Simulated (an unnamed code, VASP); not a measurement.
# CaC2 (C2/c) in two plane-wave programs, part 2 of 2

Wanted: the spread between two codes on one cell, functional and k mesh. The cell is taken from a series of runs on this material, whose earlier steps may have relaxed, scaled, displaced or heated it; both programs get it as it stands.

VASP 6.6.1 and the unnamed code.

So far. Step 2 (VASP: single point, PBE0 form with 24.4 % exact …): The run ends at a pressure of 2.30 GPa, with forces up to 0.82 eV/Å.

**3. The unnamed code: single point, PBE0 form with 24.4 % exact exchange**

Level of this step: the unnamed code beside VASP: Kohn-Sham DFT, plane waves, PBE0 form with 24.4 % exact exchange (unnamed code).

The unnamed code runs on its default PAW (the set named soft_2) files.

The same cell, functional, mesh and smearing now go to the unnamed code.

input.yaml

```yaml
crystal:
  lattice:
    - [-2.096901, 4.08412913, 6.98256036]
    - [4.42274593, 0.0, 7.05344476]
    - [3.259823465, 2.042064565, 0.0354422]
  atoms:
    - { symbol: Ca, position: [0.2944991430588, 0.4554847264393, 0.08902283367392] }
    - { symbol: Ca, position: [0.7944991430588, 0.9554847264393, 0.08902283367392] }
    - { symbol: Ca, position: [0.2055008569412, 0.04451527356067, 0.9109771663261] }
    - { symbol: Ca, position: [0.7055008569412, 0.5445152735607, 0.9109771663261] }
    - { symbol: C, position: [0.07022771060133, 0.4942202717694, 0.5705044292457] }
    - { symbol: C, position: [0.5702277106013, 0.9942202717694, 0.5705044292457] }
    - { symbol: C, position: [0.03525459001123, 0.900301239854, 0.6404677813942] }
    - { symbol: C, position: [0.5352545900112, 0.400301239854, 0.6404677813942] }
    - { symbol: C, position: [0.4647454099888, 0.599698760146, 0.3595322186058] }
    - { symbol: C, position: [0.9647454099888, 0.09969876014604, 0.3595322186058] }
    - { symbol: C, position: [0.4297722893987, 0.005779728230558, 0.4294955707543] }
    - { symbol: C, position: [0.9297722893987, 0.5057797282306, 0.4294955707543] }
basis:
  ecutwfc: 420.0
  ecutrho_ratio: 4
  xc_grid: 2
  fft_grid_basis: typed
  precision: f64
kpoints:
  mp_grid: { grid: [1, 1, 2] }
  band_path: { path: [VBM, CBM], npoints: 1 }
hamiltonian:
  xc: { preset: pbe0, exx: 0.244 }
  pseudopotentials: { kind: paw }
scf:
  max_iter: 80
  occupations: { method: fermi_dirac, width: 0.01 }
output:
  forces: true
checkpoint:
  write: "../host.hyb.run"
  compress: false
  write_wavefunctions: true
  write_every: 100000
```

Launch:

```console
dft run input.yaml --threads 4 --pin off --max-ram 9420MiB --backend cpu --events-out ev --progress --plain --runs-dir out
```

Numbers of over 12 decimals in the logs are rounded to 6 here.

Output:

```text
Engine: dft, aarch64-unknown-linux-gnu
Pseudopotentials: kind: paw
Pseudopotential: Ca, paw, valence charge 10, recommended cutoff 420 eV (normal), Ca.paw
Pseudopotential: C, paw, valence charge 4, recommended cutoff 420 eV (normal), C.paw
Functional definition: unnamed
  parameter a_1 = 0.244
  exchange = (1 - a_1)*pbe_x + a_1*exact_x
  correlation = pbe_c
Crystal: 12 atoms, lattice volume = 186.532 Å³
Basis set: ecut = 420 eV, 3657 PW (Γ), exchange–correlation on 120×120×54 points (8 copies of the dense FFT grid, shifted against one another)
Bands: 48, of which v1, the nominal top of the filled ones, is band 36 counted from 1 (35 counted from 0)
Symmetry: 4 space group operations
Space group: P-1 (ITA 2), of the structure as read, at distance tolerance 5.7e-5 Å
k-points: 2
Non-local potential: Ca, projectors of the file, l = 0: 3, l = 1: 2, l = 2: 2
Non-local potential: C, projectors of the file, l = 0: 2, l = 1: 2, l = 2: 1
PAW form: soft (Blöchl's): semilocal exchange-correlation on the pseudo side does not see the compensation charge
PAW frozen core: Ca, regenerated for the run's functional, and the local potential with it (the file was generated under x = pbe(κ = 0.804, μ = 0.219515), c = pbe(β = 0.066725))
PAW frozen core: C, regenerated for the run's functional, and the local potential with it (the file was generated under x = pbe(κ = 0.804, μ = 0.219515), c = pbe(β = 0.066725))
PAW one-centre angular grid: Ca, 110 points (default); XC on 64 Gauss nodes
PAW one-centre angular grid: C, 110 points (default); XC on 64 Gauss nodes
Initial density: superposition of atomic densities (neutral atoms: chi_scale 0, normalization atom), corrected by the library's trained network
Initial wavefunctions: pseudopotential atomic-orbital guess
Functional: x = pbe(κ = 0.804, μ = 0.219515), c = pbe(β = 0.066725), warm-up for x = 0.756 pbe(κ = 0.804, μ = 0.219515) + 0.244 exact, c = pbe(β = 0.066725)
SCF iter   1: F=—  HF=-9274.249298 eV  |F-HF|=—  |Δ(HF+E_count)|=         —  Δρ=4.66e-3  dr2=3.82e-2  ethr=1.77e-3  ⟨swp⟩=16.5  Hψ=557  notcnv=0
preconditioner: auto → none  [insulator: Δε(μ)=2.337 eV  Ē_g=14.934 eV  σ=0.010 eV  W_gap=1.00  n_scr=38 (ndim 8)  ℏωp=21.8 eV  f_vac=0.000  D(μ)=0.00/eV (n_scr^D=0)]
SCF iter   2: F=—  HF=-9274.252246 eV  |F-HF|=—  |Δ(HF+E_count)|=   2.95e-3  Δρ=2.13e-3  dr2=3.95e-3  ethr=5.31e-5  ⟨swp⟩=8.5  Hψ=320  notcnv=0
SCF iter   3: F=-9274.255773 eV  HF=-9274.255320 eV  |F-HF|=4.53e-4  |Δ(HF+E_count)|=   3.07e-3  Δρ=6.65e-4  dr2=4.03e-4  ethr=5.49e-6  ⟨swp⟩=4.0  Hψ=216  notcnv=0  defer=1
SCF 1 stopped early in 3 iterations: F = -9274.255773 eV  dr2 = 4.03e-4
  greatest PAW one-centre occupation: 0.995 electrons in one spin orbital (limit 2), on the Ca atom at site 3 (counted from 0), in its partial waves of l = 0
Initial density: handed on by an earlier stage of this run
Initial wavefunctions: those handed on with the density
Functional: x = 0.756 pbe(κ = 0.804, μ = 0.219515) + 0.244 exact, c = pbe(β = 0.066725)
Frozen-core exchange: fock
SCF iter   1: F=—  HF=-9278.949957 eV  |F-HF|=—  |Δ(HF+E_count)|=         —  Δρ=4.88e-3  dr2=3.15e-2  ethr=5.60e-6  ⟨swp⟩=11.0  Hψ=519  notcnv=0
preconditioner: auto → none  [insulator: Δε(μ)=4.151 eV  Ē_g=17.888 eV  σ=0.010 eV  W_gap=1.00  n_scr=38 (ndim 8)  ℏωp=21.8 eV  f_vac=0.000  D(μ)=0.00/eV (n_scr^D=0)]
SCF iter   2: F=—  HF=-9278.936871 eV  |F-HF|=—  |Δ(HF+E_count)|=   1.31e-2  Δρ=2.09e-3  dr2=6.96e-3  ethr=5.60e-6  ⟨swp⟩=5.0  Hψ=333  notcnv=0
SCF iter   3: F=—  HF=-9278.966399 eV  |F-HF|=—  |Δ(HF+E_count)|=   2.95e-2  Δρ=8.47e-4  dr2=9.72e-4  ethr=5.60e-6  ⟨swp⟩=6.0  Hψ=349  notcnv=0
iter 4 solved again at ethr=5.37e-8 eV; its pass at ethr=1.24e-6 eV (dr2=3.86e-5 eV) is discarded
SCF iter   4: F=—  HF=-9278.966059 eV  |F-HF|=—  |Δ(HF+E_count)|=   3.40e-4  Δρ=2.08e-4  dr2=1.28e-4  ethr=5.37e-8  ⟨swp⟩=3.0  Hψ=431  notcnv=0
SCF iter   5: F=—  HF=-9278.966948 eV  |F-HF|=—  |Δ(HF+E_count)|=   8.88e-4  Δρ=1.42e-4  dr2=2.75e-5  ethr=5.37e-8  ⟨swp⟩=5.0  Hψ=333  notcnv=0
SCF iter   6: F=-9278.966939 eV  HF=-9278.966939 eV  |F-HF|=2.56e-7  |Δ(HF+E_count)|=   9.05e-6  Δρ=1.18e-5  dr2=2.04e-6  ethr=3.55e-8  ⟨swp⟩=3.0  Hψ=197  notcnv=0
SCF 2 stopped early in 6 iterations: F = -9278.966939 eV  dr2 = 2.04e-6
  Residual-converged pass: ⟨swp⟩=4.0  Hψ=259  notcnv=0  max |occ|·‖R‖ = 6.1e-6 eV (tolerance 6.7e-6 eV)  dr2=2.02e-6  dr2_onsite=1.37e-8  max |Δocc| = 0.0e0
  greatest PAW one-centre occupation: 0.996 electrons in one spin orbital (limit 2), on the Ca atom at site 3 (counted from 0), in its partial waves of l = 0
hybrid outer 1: dexx = +3.872e-2 eV, tail = 9.23e-5 eV
Frozen-core exchange: fock
SCF iter   1: F=—  HF=-9278.967713 eV  |F-HF|=—  |Δ(HF+E_count)|=         —  Δρ=5.59e-5  dr2=3.17e-6  ethr=6.41e-7  ⟨swp⟩=6.5  Hψ=271  notcnv=0
preconditioner: auto → none  [insulator: Δε(μ)=4.126 eV  Ē_g=17.913 eV  σ=0.010 eV  W_gap=1.00  n_scr=38 (ndim 8)  ℏωp=21.8 eV  f_vac=0.000  D(μ)=0.00/eV (n_scr^D=0)]
SCF iter   2: F=—  HF=-9278.967715 eV  |F-HF|=—  |Δ(HF+E_count)|=   2.28e-6  Δρ=2.36e-5  dr2=5.87e-7  ethr=3.76e-9  ⟨swp⟩=5.0  Hψ=251  notcnv=0
SCF iter   3: F=—  HF=-9278.967715 eV  |F-HF|=—  |Δ(HF+E_count)|=   1.28e-7  Δρ=1.01e-5  dr2=7.52e-8  ethr=6.45e-10  ⟨swp⟩=4.5  Hψ=205  notcnv=0
SCF iter   4: F=-9278.967715 eV  HF=-9278.967715 eV  |F-HF|=1.76e-9  |Δ(HF+E_count)|=   2.71e-7  Δρ=2.67e-6  dr2=5.85e-9  ethr=7.34e-11  ⟨swp⟩=5.0  Hψ=325  notcnv=0
SCF 3 converged in 4 iterations: F = -9278.967715 eV  dr2 = 5.85e-9
  Residual-converged pass: ⟨swp⟩=3.0  Hψ=200  notcnv=0  max |occ|·‖R‖ = 1.0e-6 eV (tolerance 1.1e-6 eV)  dr2=5.87e-9  dr2_onsite=7.44e-10  max |Δocc| = 0.0e0
hybrid outer 2: dexx = +4.782e-6 eV, tail = 6.18e-8 eV, Δε = 1.59e-3 eV (about 4.32e-5 eV left of the loop's levels), ΔF = 3.18e-3 eV/Å (tail 5.23e-4)
NSCF: frozen V_eff on 112 k-points
NSCF: frozen V_eff on 112 k-points
[...]
hybrid SCF converged: 2 outer / 10 inner (+3 warm-up), last move |dexx| = 4.78e-6 eV, tail = 6.18e-8 eV
Stability not checked: this state was not tested for a lower state beside it, because the functional holds exact exchange (a hybrid, or Hartree-Fock), whose exchange loop this test does not read (fock_operator; see scf.lower_state_search)
Free energy (F): -9278.967716 eV
Frozen-core exchange: fock
Harris-Foulkes:  -9278.967716 eV  (|F-HF|=1.76e-9)
Internal energy: -9278.967716 eV  (E = F + TS)
E sigma→0 (E₀):  -9278.967716 eV
Fermi energy:    5.390012 eV
--- Per-component energies (eV) ---
  E_band       = -737.922764
  E_kinetic    = 1808.981790
  E_local      = -3792.102140  (includes V_loc(G=0)·N_el)
  E_nonlocal   = 474.923593
  E_hartree    = 1191.200580
  E_xc         = -723.391877
  E_vxc        = -898.673169  (∫ρ·V_xc dr)
  E_exx        = -208.690907  (= α·E_x^exact, valence–valence)
  E_paw        = -4227.743647  (= ΣΔE_a)
  E_vpaw       = -296.070004  (= ΣTr[D̂ρ^β])
  E_aug_tail   = 0.000025  (compensation charges beyond the density's cutoff)
  E_ewald      = -3801.443330
  E_core_change = -0.701802  (= ΣΔE_core)
  E_smearing   = -0.000000  (= −TS)
  E_closure    = -0.000001  (closes the sum)
  Σ components = -9278.967716   (vs F -9278.967716, Δ=0.00e0)
--- Forces (eV/Å), atoms counted from 1 ---
  atom   1  Ca    -0.00006049    -0.06564305     0.00130064
  atom   2  Ca    -0.00006049    -0.06564305     0.00130064
  atom   3  Ca     0.00006049     0.06564305    -0.00130064
  atom   4  Ca     0.00006049     0.06564305    -0.00130064
  atom   5  C     -0.04469986    -0.66304936    -0.81564997
  atom   6  C     -0.04469986    -0.66304936    -0.81564997
  atom   7  C      0.04466488    -0.66330845     0.81483162
  atom   8  C      0.04466488    -0.66330845     0.81483162
  atom   9  C     -0.04466488     0.66330845    -0.81483162
  atom  10  C     -0.04466488     0.66330845    -0.81483162
  atom  11  C      0.04469986     0.66304936     0.81564997
  atom  12  C      0.04469986     0.66304936     0.81564997
  max |Σ_I F_I| component: 1.11e-16 eV/Å
--- Band table (eV) ---
  k-point 0: bands = [... 32 lower, 2.8889, 3.0089, 3.1055, 3.3270, 8.4566, 8.8502, 9.5285, 10.1913, ... 3 higher]
  k-point 1: bands = [... 32 lower, 2.6417, 2.6964, 2.7405, 3.1054, 7.4531, 8.4572, 10.6015, 10.7549, ... 3 higher]
  guard bands above this table: 5 of the run's 48 bands. The solve was not asked for them (output.publish_guard_bands: true or output.eigenvalues: true publishes all)
```

Elapsed: 25 min, on 4 threads of Arm Neoverse V2, shared host; peak memory 0.91 GiB.

**4. Comparison**

Known differences besides the potentials themselves: exact exchange at q = 0 is treated differently, which shows on coarse meshes; VASP keeps PBE cores, the unnamed code makes them for the functional; the cutoff is 420 eV in the unnamed code and 520 eV in VASP; VASP takes a coarser grid for exact exchange (PRECFOCK = Fast). Total energies have different zeros and are not compared.

Both answers:

| quantity | unnamed code | VASP | difference |
| --- | --- | --- | --- |
| gap on the k mesh (eV) | 4.126 | 4.243 | -0.117 |

Forces on 8 of the 12 atoms, those with the largest forces and the largest differences (eV/Å; atoms numbered as in POSCAR):

| atom | unnamed code x, y, z | VASP x, y, z |
| --- | --- | --- |
| C5 | -0.045, -0.663, -0.816 | -0.020, -0.505, -0.648 |
| C6 | -0.045, -0.663, -0.816 | -0.020, -0.505, -0.648 |
| C7 | 0.045, -0.663, 0.815 | 0.020, -0.506, 0.647 |
| C8 | 0.045, -0.663, 0.815 | 0.020, -0.506, 0.647 |
| C9 | -0.045, 0.663, -0.815 | -0.020, 0.506, -0.647 |
| C10 | -0.045, 0.663, -0.815 | -0.020, 0.506, -0.647 |
| C11 | 0.045, 0.663, 0.816 | 0.020, 0.505, 0.648 |
| C12 | 0.045, 0.663, 0.816 | 0.020, 0.505, 0.648 |

The forces differ by 109 meV/Å r.m.s., which is 28.2 % of the r.m.s. force of 0.388 eV/Å (both taken over all components). A gap on the mesh is an upper bound, since the band edges may lie between its points.

**5. What came out**

| Property | Result |
| --- | --- |
| r.m.s. force difference (single point, PBE0 form with 24.4 % exact exchange) | 28 % of the r.m.s. force |
| difference in gap on the k mesh (single point, PBE0 form with 24.4 % exact exchange) | -0.12 eV |

The r.m.s. force difference is 28 % of the r.m.s. force (single point, PBE0 form with 24.4 % exact exchange), beyond the 3 % picked in this series as the mark of a large difference. By the marks of this series, far apart in the single point, PBE0 form with 24.4 % exact exchange pair: the r.m.s. force difference, 28 % of the r.m.s. force and the difference in gap on the k mesh, -0.12 eV. What causes the difference of the single point, PBE0 form with 24.4 % exact exchange pair stays open here. Such differences can come from data sets, numerical settings and the points named under the comparisons, not from the functional's error against experiment.

[Lines on the potential files, build, host, timing and source positions are cut from VASP's logs without a mark.]

[Logs are printed without paths, hosts, clocks, repeated set-up lines and the standing remarks that a program may print on its own settings, such as how far it seeks lower states.]

[Hosts, paths, dates, database ids (printed as entryN), source tags and the programs' standing remarks are cut or masked in the printed files.]

[VASP runs that did not converge can be left out without a line of their own.]
